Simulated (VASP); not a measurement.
# Na2MoO4 (Fd-3m) in VASP: settings compared, part 2 of 2

VASP 6.6.1. The steps go on from the part before.

**3. Electric field gradients, PBEsol**

This run uses another cell than the first one, of 13.40 Å³/atom, 1.062 times its volume.

Input file INCAR:

```
PREC = Accurate ; ENCUT = 520
EDIFF = 1E-8 ; ISMEAR = 0
SIGMA = 0.01 ; LREAL = False
LASPH = True ; NELM = 100
ALGO = Normal ; ISIF = 2
LWAVE = False ; LCHARG = False
GGA = PS ; LEFG = True
NBANDS = 65
```

Input file KPOINTS:

```
regular mesh
0
Gamma
  4 4 4
```

Input file POSCAR:

```
Na2MoO4
1.0
    0.0000000000      4.5438063717      4.5438063717
    4.5438063717      0.0000000000      4.5438063717
    4.5438063717      4.5438063717      0.0000000000
Mo Na O
2 4 8
Direct
    0.7500000000      0.7500000000      0.7500000000
    0.5000000000      0.5000000000      0.5000000000
    0.1250000000      0.6250000000      0.1250000000
    0.1250000000      0.1250000000      0.6250000000
    0.6250000000      0.1250000000      0.1250000000
    0.1250000000      0.1250000000      0.1250000000
    0.8627348905      0.8627348905      0.4117953285
    0.3872651095      0.8382046715      0.3872651095
    0.8627348905      0.8627348905      0.8627348905
    0.8382046715      0.3872651095      0.3872651095
    0.8627348905      0.4117953285      0.8627348905
    0.3872651095      0.3872651095      0.8382046715
    0.4117953285      0.8627348905      0.8627348905
    0.3872651095      0.3872651095      0.3872651095
```

Potentials or basis: VASP PAW PBE potentials, release 64 (Mo_sv, Na_pv, O).

Command:

```sh
$ cat potpaw_PBE.64/Mo_sv/POTCAR potpaw_PBE.64/Na_pv/POTCAR potpaw_PBE.64/O/POTCAR > POTCAR
$ mpirun -np 1 vasp_std > vasp.out
```

OUTCAR:

```text
PREC = Accurate
   ENCUT = 520
   EDIFF = 1E-8
   ISMEAR = 0
   LREAL = False
   LASPH = True
   NELM = 100
   ISIF = 2
   GGA = PS

 ion  position               nearest neighbor table
   1  0.750  0.750  0.750-   7 1.77  11 1.77  13 1.77   9 1.77
   2  0.500  0.500  0.500-   8 1.77  10 1.77  12 1.77  14 1.77
   3  0.125  0.625  0.125-
   4  0.125  0.125  0.625-
   5  0.625  0.125  0.125-
   6  0.125  0.125  0.125-
   7  0.863  0.863  0.412-   1 1.77
   8  0.387  0.838  0.387-   2 1.77
   9  0.863  0.863  0.863-   1 1.77
  10  0.838  0.387  0.387-   2 1.77
  11  0.863  0.412  0.863-   1 1.77
  12  0.387  0.387  0.838-   2 1.77
  13  0.412  0.863  0.863-   1 1.77
  14  0.387  0.387  0.387-   2 1.77

  LATTYP: Found a face centered cubic cell.
 ALAT       =     9.0876127434

  Lattice vectors:

 A1 = (   0.0000000000,   4.5438063717,   4.5438063717)
 A2 = (   4.5438063717,   0.0000000000,   4.5438063717)
 A3 = (   4.5438063717,   4.5438063717,   0.0000000000)

Analysis of symmetry for initial positions (statically):
=====================================================================
 Subroutine PRICEL returns:
 Original cell was already a primitive cell.

 Routine SETGRP: Setting up the symmetry group for a
 face centered cubic supercell.

 Subroutine GETGRP returns: Found 48 space group operations
 (whereof 24 operations were pure point group operations)
 out of a pool of 48 trial point group operations.

The static configuration has the point symmetry T_d .
 The point group associated with its full space group is O_h .

Analysis of symmetry for dynamics (positions and initial velocities):
[... 741 lines left out ...]
      3.51932      5.56830      5.56830        -0.051835      0.051835      0.051835
      5.79122      7.84020      5.79122        -0.051835      0.051835     -0.051835
      5.56830      5.56830      3.51932         0.051835      0.051835     -0.051835
      7.84020      5.79122      5.79122         0.051835     -0.051835     -0.051835
      3.51932      3.51932      3.51932        -0.051835     -0.051835     -0.051835
 -----------------------------------------------------------------------------------
    total drift:                                0.000000      0.000000      0.000000

  FREE ENERGIE OF THE ION-ELECTRON SYSTEM (eV)
  ---------------------------------------------------
  free  energy   TOTEN  =       -99.9003606017 eV

  energy  without entropy=      -99.9003606017  energy(sigma->0) =      -99.90036060

 Electric field gradients (V/A^2)
---------------------------------------------------------------------
 ion       V_xx      V_yy      V_zz      V_xy      V_xz      V_yz
---------------------------------------------------------------------
   1      -0.000    -0.000    -0.000     0.000     0.000     0.000
   2      -0.000     0.000    -0.000     0.000     0.000     0.000
   3       0.000    -0.000     0.000    -5.049     5.043    -5.049
   4       0.000     0.000    -0.000     5.043    -5.049    -5.049
   5      -0.000     0.000     0.000    -5.049    -5.049     5.043
   6       0.000     0.000    -0.000     5.044     5.044     5.044
   7      -0.000    -0.000     0.001     9.800    -9.797    -9.797
   8      -0.000     0.001    -0.000    -9.797     9.800    -9.797
   9      -0.000    -0.000     0.000     9.798     9.798     9.798
  10       0.001    -0.000    -0.000    -9.797    -9.797     9.800
  11      -0.000     0.001    -0.000    -9.797     9.800    -9.797
  12      -0.000    -0.000     0.001     9.800    -9.797    -9.797
  13       0.001    -0.000    -0.000    -9.797    -9.797     9.800
  14      -0.000    -0.000     0.000     9.798     9.798     9.798
---------------------------------------------------------------------

 Electric field gradients after diagonalization (V/A^2)
 (convention: |V_zz| > |V_xx| > |V_yy|)
----------------------------------------------------------------------
 ion       V_xx      V_yy      V_zz     asymmetry (V_yy - V_xx)/ V_zz
----------------------------------------------------------------------
   1      -0.000    -0.000     0.000       0.000
   2      -0.000    -0.000     0.000       0.000
   3      -5.052    -5.042    10.094       0.001
   4      -5.052    -5.042    10.094       0.001
   5      -5.052    -5.042    10.094       0.001
   6      -5.044    -5.044    10.089       0.000
   7      -9.800    -9.795    19.595       0.000
   8      -9.800    -9.795    19.595       0.000
   9      -9.798    -9.798    19.597       0.000
  10      -9.800    -9.795    19.595       0.000
  11      -9.800    -9.795    19.595       0.000
  12      -9.800    -9.795    19.595       0.000
  13      -9.800    -9.795    19.595       0.000
  14      -9.798    -9.798    19.597       0.000
----------------------------------------------------------------------

           NMR quadrupolar parameters

 Cq : quadrupolar parameter    Cq=e*Q*V_zz/h
 eta: asymmetry parameters     (V_yy - V_xx)/ V_zz
 Q  : nuclear electric quadrupole moment in mb (millibarn)
----------------------------------------------------------------------
 ion       Cq(MHz)       eta       Q (mb)
----------------------------------------------------------------------
   1       0.000       0.000       1.000
   2       0.000       0.000       1.000
   3       0.024       0.001       1.000
   4       0.024       0.001       1.000
   5       0.024       0.001       1.000
   6       0.024       0.000       1.000
   7       0.047       0.000       1.000
   8       0.047       0.000       1.000
   9       0.047       0.000       1.000
  10       0.047       0.000       1.000
  11       0.047       0.000       1.000
  12       0.047       0.000       1.000
  13       0.047       0.000       1.000
  14       0.047       0.000       1.000
----------------------------------------------------------------------
```

OSZICAR:

```text
N       E                     dE             d eps       ncg     rms          rms(c)
DAV:   1     0.148728927567E+04    0.14873E+04   -0.54760E+04  1048   0.186E+03
DAV:   2     0.100238691927E+03   -0.13871E+04   -0.13298E+04  1120   0.545E+02
DAV:   3    -0.109955179285E+03   -0.21019E+03   -0.20535E+03  1156   0.212E+02
DAV:   4    -0.121891607137E+03   -0.11936E+02   -0.11738E+02  1223   0.537E+01
DAV:   5    -0.122294165967E+03   -0.40256E+00   -0.40051E+00  1232   0.998E+00    0.896E+01
DAV:   6    -0.103202924496E+03    0.19091E+02   -0.10787E+02  1315   0.541E+01    0.164E+01
DAV:   7    -0.100786958380E+03    0.24160E+01   -0.29441E+01  1136   0.291E+01    0.251E+01
DAV:   8    -0.999231422460E+02    0.86382E+00   -0.29269E+00  1075   0.970E+00    0.470E+00
DAV:   9    -0.999072271046E+02    0.15915E-01   -0.22056E-01  1320   0.240E+00    0.159E+00
DAV:  10    -0.999031060187E+02    0.41211E-02   -0.59218E-02  1117   0.152E+00    0.901E-01
DAV:  11    -0.999004614672E+02    0.26446E-02   -0.83958E-03  1147   0.566E-01    0.116E-01
DAV:  12    -0.999003541574E+02    0.10731E-03   -0.12647E-03  1335   0.172E-01    0.696E-02
DAV:  13    -0.999003679492E+02   -0.13792E-04   -0.98966E-05  1164   0.615E-02    0.683E-02
DAV:  14    -0.999003628875E+02    0.50617E-05   -0.68493E-05  1167   0.365E-02    0.309E-02
DAV:  15    -0.999003606037E+02    0.22839E-05   -0.10421E-05  1205   0.169E-02    0.291E-03
DAV:  16    -0.999003605722E+02    0.31410E-07   -0.51787E-07  1415   0.462E-03    0.327E-03
DAV:  17    -0.999003605993E+02   -0.27054E-07   -0.25408E-07  1093   0.186E-03    0.193E-03
DAV:  18    -0.999003606017E+02   -0.23665E-08   -0.89108E-09   686   0.585E-04
   1 F= -.99900361E+02 E0= -.99900361E+02  d E =0.000000E+00
```

stdout:

```text
POSCAR found type information on POSCAR MoNaO
 POSCAR found :  3 types and      14 ions
 scaLAPACK will be used
 -----------------------------------------------------------------------------
|                                                                             |
|                                                                             |
|     You enforced a specific xc type in the INCAR file but a different       |
|     I HOPE YOU KNOW WHAT YOU ARE DOING!                                     |
|                                                                             |
 -----------------------------------------------------------------------------

 LDA part: xc-table for (Slater+PW92), standard interpolation
 POSCAR, INCAR and KPOINTS ok, starting setup
 FFT: planning ... GRIDC
 FFT: planning ... GRID_SOFT
 FFT: planning ... GRID
 WAVECAR not read
 entering main loop
ion   1

ion   2

ion   3

ion   4

ion   5

ion   6

ion   7

ion   8

ion   9

ion  10

ion  11

ion  12

ion  13

ion  14
```

It took 3.9 min on 1 thread of AMD EPYC 7R43 (Zen 3), shared host; peak memory 0.31 GiB.

What came out:

```
Free energy            : -99.9004 eV
Pressure               : 0.3 GPa
Largest force          : 0.090 eV/Å
Band gap on the k mesh : 4.45 eV, indirect (least direct gap 4.47 eV)
```

Forces in eV/Å, atoms in the order of the input:
```
Mo   0.000  0.000  0.000
Mo   0.000  0.000  0.000
Na   0.000  0.000  0.000
Na   0.000  0.000  0.000
Na   0.000  0.000  0.000
Na   0.000  0.000  0.000
O   -0.052 -0.052  0.052
O    0.052 -0.052  0.052
O    0.052  0.052  0.052
O   -0.052  0.052  0.052
O   -0.052  0.052 -0.052
O    0.052  0.052 -0.052
O    0.052 -0.052 -0.052
O   -0.052 -0.052 -0.052
```

Electric field gradients, principal values (V/Å²):
```
atom   least  middle  greatest (by size)
1 Mo   0.000   0.000               0.000
2 Mo   0.000   0.000               0.000
3 Na  -5.042  -5.052              10.094
4 Na  -5.042  -5.052              10.094
5 Na  -5.042  -5.052              10.094
6 Na  -5.044  -5.044              10.089
 7 O  -9.795  -9.800              19.595
 8 O  -9.795  -9.800              19.595
 9 O  -9.798  -9.798              19.597
10 O  -9.795  -9.800              19.595
11 O  -9.795  -9.800              19.595
12 O  -9.795  -9.800              19.595
13 O  -9.795  -9.800              19.595
14 O  -9.798  -9.798              19.597
```

Caveat: without QUAD_EFG the Cq values of the log hold for a quadrupole moment of 1 mb, not for the nuclei; the PAW data sets were made with another functional, which shifts forces and pressure a little. A k mesh can miss the band edges.
